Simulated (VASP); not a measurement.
# Hf2H2Pd (I4/mmm) in VASP: single point with PBEsol

Aim: the single point of Hf2H2Pd with PBEsol.

Program: VASP 6.6.1. These are calculated values, not measurements. Logs are shortened: lines on timing, memory, paths and dates and some standing lists are left out, and cuts for length are marked.

## 1. The cell of the first run

Symmetry: I4/mmm, No. 139, tetragonal system. Conventional cell: a = 3.241 Å, b = 3.241 Å, c = 12.062 Å, α = 90.00°, β = 90.00°, γ = 90.00°. Within 2.9 Å of Hf (site symmetry 4mm) lie 4 H at 2.08 Å and 4 Pd at 2.86 Å. Within 2.8 Å of H (site symmetry -4m2) lie 4 Hf at 2.08 Å and 4 H at 2.29 Å. Within 3.8 Å of Pd (site symmetry 4/mmm) lie 8 Hf at 2.86 Å and 4 Pd at 3.24 Å and 8 H at 3.42 Å.

## 2. Single point, PBEsol

Contents of INCAR:

```
PREC = Accurate ; ENCUT = 520
EDIFF = 1E-6 ; ISMEAR = -1
SIGMA = 0.01 ; LREAL = F
LASPH = T ; NELM = 80
ALGO = Normal ; ISIF = 2
LWAVE = F ; LCHARG = T
GGA = PS ; LELF = T
LVHAR = T ; NBANDS = 24
```

Contents of KPOINTS:

```
Automatic mesh
0
Gamma
  8 8 8
  0.5 0.5 0.5
```

Contents of POSCAR:

```
Hf2H2Pd
1.0
   -1.6204480000      1.6204480000      6.0309150000
    1.6204480000     -1.6204480000      6.0309150000
    1.6204480000      1.6204480000     -6.0309150000
Hf H Pd
2 2 1
Direct
    0.6413650000      0.6413650000      0.0000000000
    0.3586350000      0.3586350000      0.0000000000
    0.7500000000      0.2500000000      0.5000000000
    0.2500000000      0.7500000000      0.5000000000
    0.0000000000      0.0000000000      0.0000000000
```

Potentials or basis: VASP PAW PBE potentials, release 64 (Hf_pv, H, Pd).

The run is started by

```
cat potpaw_PBE.64/Hf_pv/POTCAR potpaw_PBE.64/H/POTCAR potpaw_PBE.64/Pd/POTCAR > POTCAR
mpirun -np 1 vasp_std > vasp.out
```

OUTCAR:

```text
PREC = Accurate
   ENCUT = 520
   EDIFF = 1E-6
   ISMEAR = -1
   LREAL = F
   LASPH = T
   NELM = 80
   ISIF = 2
   GGA = PS

 ion  position               nearest neighbor table
   1  0.641  0.641  0.000-   4 2.08   3 2.08   3 2.08   4 2.08   5 2.86   5 2.86   5 2.86   5 2.86
                             2 3.41   2 3.48   2 3.48   2 3.48   2 3.48
   2  0.359  0.359  0.000-   3 2.08   4 2.08   4 2.08   3 2.08   5 2.86   5 2.86   5 2.86   5 2.86
                             1 3.41   1 3.48   1 3.48   1 3.48   1 3.48
   3  0.750  0.250  0.500-   2 2.08   1 2.08   2 2.08   1 2.08
   4  0.250  0.750  0.500-   2 2.08   1 2.08   2 2.08   1 2.08
   5  0.000  0.000  0.000-   1 2.86   1 2.86   1 2.86   2 2.86   1 2.86   2 2.86   2 2.86   2 2.86

  LATTYP: Found a body centered tetragonal cell.
 ALAT       =     3.2408960000
 C/A-ratio  =     3.7217578102

  Lattice vectors:

 A1 = (  -1.6204480000,   1.6204480000,   6.0309150000)
 A2 = (   1.6204480000,  -1.6204480000,   6.0309150000)
 A3 = (   1.6204480000,   1.6204480000,  -6.0309150000)

Analysis of symmetry for initial positions (statically):
=====================================================================
 Subroutine PRICEL returns:
 Original cell was already a primitive cell.

 Routine SETGRP: Setting up the symmetry group for a
 body centered tetragonal supercell.

 Subroutine GETGRP returns: Found 16 space group operations
 (whereof 16 operations were pure point group operations)
 out of a pool of 16 trial point group operations.

The static configuration has the point symmetry D_4h.

Analysis of symmetry for dynamics (positions and initial velocities):
=====================================================================
 Subroutine PRICEL returns:
 Original cell was already a primitive cell.

 Routine SETGRP: Setting up the symmetry group for a
 body centered tetragonal supercell.

 Subroutine GETGRP returns: Found 16 space group operations
 (whereof 16 operations were pure point group operations)
 out of a pool of 16 trial point group operations.

The dynamic configuration has the point symmetry D_4h.

 Subroutine INISYM returns: Found 16 space group operations
 (whereof 16 operations are pure point group operations),
 and found     1 'primitive' translations

----------------------------------------------------------------------------------------

                                     Primitive cell
[... 96 lines left out ...]
   NELM   =     80;   NELMIN=  2; NELMDL= -5     # of ELM steps
   EDIFF  = 0.1E-05   stopping-criterion for ELM
   LREAL  =      F    real-space projection
   EDIFFG = 0.1E-04   stopping-criterion for IOM
   NSW    =      0    number of steps for IOM
   IBRION =     -1    ionic relax: 0-MD 1-quasi-New 2-CG
   NFREE  =      0    steps in history (QN), initial steepest desc. (CG)
   ISIF   =      2    stress and relaxation
   ISYM   =      2    0-nonsym 1-usesym 2-fastsym
   POTIM  = 0.5000    time-step for ionic-motion
   TEBEG  =    0.0;   TEEND  =   0.0 temperature during run
   PSTRESS=    0.0 pullay stress
   NELECT =      32.0000    total number of electrons
   NUPDOWN=      -1.0000    fix difference up-down
   EMIN   =  10.00;   EMAX   =-10.00  energy-range for DOS
   EFERMI =   0.00;   METHOD = LEGACY
   ISMEAR =    -1;   SIGMA  =   0.01  broadening in eV -4-tet -1-fermi 0-gaus
   EFERMI_NEDOS =   21; number of points for ismear=-14 and -15
   IALGO  =     38    algorithm
   IMIX   =      4    mixing-type and parameters
     AMIX     =   0.40;   BMIX     =  1.00
     AMIX_MAG =   1.60;   BMIX_MAG =  1.00
  volume/ion in A,a.u.               =      12.67        85.49
  Fermi-wavevector in a.u.,A,eV,Ry     =   1.303828  2.463878 23.129467  1.699968
  Thomas-Fermi vector in A             =   2.434804
   LORBIT       =      0    0 simple, 1 ext, 2 COOP (PROOUT), +10 PAW based schemes
   GGA     = PS    functional components
   LHFCALC =     F    Hartree Fock is set to
   AEXX    =    0.0000 exact exchange contribution
   IVDW    =     0    specifies the selected vdW correction
   LEPSILON=     F    determine dielectric tensor
   LRPA    =     F    only Hartree local field effects (RPA)
 non-spin polarized calculation
  energy-cutoff  :      520.00
  volume of cell :       63.35
 maximum number of plane-waves:      1726
   NGX = 23   NGY = 23   NGZ = 23

 number of electron      31.9999999 magnetization

 Free energy of the ion-electron system (eV)
  ---------------------------------------------------
  ext. energy  EPLUGINS =         0.00000000
  ---------------------------------------------------
  free energy    TOTEN  =       -36.41411605 eV

  energy without entropy =      -36.41234208  energy(sigma->0) =      -36.41322907

 E-fermi :   6.3584     XC(G=0): -11.9409

 val. band max:        6.3451359369   @ k =  -0.3125  -0.4375   0.1875
 cond. band min:       6.3644915182   @ k =  -0.0625  -0.3125   0.0625
 fundamental gap:      0.0193555814
 Fermi energy:         6.3583942825

 k-point     1 :       0.0625    0.0625    0.0625
  band No.  band energies     occupation
      1     -24.9623      2.00000
      2     -24.6844      2.00000
      3     -24.6472      2.00000
      4     -24.6136      2.00000
      5     -24.6081      2.00000
      6     -24.5913      2.00000
[... 637 lines left out ...]
     23      10.8525      0.00000
     24      12.0815      0.00000

 [... further k-points ...]

------------------------ aborting loop because EDIFF is reached ----------------------------------------

  FORCE on cell =-STRESS in cart. coord.  units (eV):
  Direction    XX          YY          ZZ          XY          YZ          ZX
  --------------------------------------------------------------------------------------
  -------------------------------------------------------------------------------------
  Total       -2.3789984     -2.3789984     -2.1283069      0.0000000      0.0000000      0.0000000
  in kB      -60.1715689    -60.1715689    -53.8308750      0.0000000      0.0000000      0.0000000
  external PRESSURE =     -58.0580042 kB  Pullay stress =       0.0000000 kB

 VOLUME and BASIS-vectors are now :
 -----------------------------------------------------------------------------
  energy-cutoff  :      520.00
  volume of cell :       63.35
      direct lattice vectors                 reciprocal lattice vectors
    -1.620448000  1.620448000  6.030915000     0.000000000  0.308556646  0.082906159
     1.620448000 -1.620448000  6.030915000     0.308556646  0.000000000  0.082906159
     1.620448000  1.620448000 -6.030915000     0.308556646  0.308556646  0.000000000

 POSITION                                       TOTAL-FORCE (eV/Angst)
 -----------------------------------------------------------------------------------
      0.00000      0.00000      7.73604        -0.000000     -0.000000      0.014791
      0.00000      0.00000      4.32579         0.000000      0.000000     -0.014791
     -0.00000      1.62045      3.01546        -0.000000     -0.000000      0.000000
      1.62045     -0.00000      3.01546        -0.000000     -0.000000      0.000000
      0.00000      0.00000      0.00000        -0.000000     -0.000000      0.000000
 -----------------------------------------------------------------------------------
    total drift:                                0.000000      0.000000     -0.000000

  FREE ENERGIE OF THE ION-ELECTRON SYSTEM (eV)
  ---------------------------------------------------
  free  energy   TOTEN  =       -36.4141160527 eV

  energy  without entropy=      -36.4123420800  energy(sigma->0) =      -36.41322907
```

OSZICAR:

```text
N       E                     dE             d eps       ncg     rms          rms(c)
DAV:   1     0.127257612656E+03    0.12726E+03   -0.16409E+04  2712   0.127E+03
DAV:   2    -0.330511559823E+02   -0.16031E+03   -0.15021E+03  3200   0.305E+02
DAV:   3    -0.386225935665E+02   -0.55714E+01   -0.54840E+01  3480   0.451E+01
DAV:   4    -0.386845527810E+02   -0.61959E-01   -0.61925E-01  3080   0.539E+00
DAV:   5    -0.386854944989E+02   -0.94172E-03   -0.94158E-03  3560   0.606E-01    0.698E+01
DAV:   6    -0.368943256136E+02    0.17912E+01   -0.29374E+00  3240   0.114E+01    0.427E+01
DAV:   7    -0.372973522866E+02   -0.40303E+00   -0.50377E+00  3168   0.139E+01    0.811E+00
DAV:   8    -0.364906853875E+02    0.80667E+00   -0.23983E+00  3088   0.126E+01    0.378E+00
DAV:   9    -0.364165256562E+02    0.74160E-01   -0.57542E-01  3080   0.521E+00    0.227E+00
DAV:  10    -0.364143416485E+02    0.21840E-02   -0.20604E-02  3232   0.915E-01    0.500E-01
DAV:  11    -0.364141222443E+02    0.21940E-03   -0.15784E-03  3344   0.219E-01    0.176E-01
DAV:  12    -0.364141322980E+02   -0.10054E-04   -0.90623E-05  3296   0.588E-02    0.831E-02
DAV:  13    -0.364141160568E+02    0.16241E-04   -0.55545E-05  3176   0.547E-02    0.306E-02
DAV:  14    -0.364141160527E+02    0.40322E-08   -0.28177E-06  2704   0.122E-02
   1 F= -.36414116E+02 E0= -.36413229E+02  d E =-.177397E-02
```

It took 6.4 min on 1 thread of Intel Xeon 8259CL, shared host; peak memory 0.37 GiB.

What came out:

```
Free energy            : -36.4141 eV
Pressure               : -5.8 GPa
Largest force          : 0.015 eV/Å
Band gap on the k mesh : zero (bands 16 and 17 overlap by 1.25 eV)
```

Forces on the atoms (eV/Å):
```
Hf   0.000  0.000  0.015
Hf   0.000  0.000 -0.015
H    0.000  0.000  0.000
H    0.000  0.000  0.000
Pd   0.000  0.000  0.000
```

Stress tensor (GPa, compression positive):
```
-6.02  0.00  0.00
 0.00 -6.02  0.00
 0.00  0.00 -5.38
```

Caveat: the cell stands under tension; the PAW data sets were made with another functional, which shifts forces and pressure a little; spin-orbit coupling is left out, which moves the levels of the heavy elements.
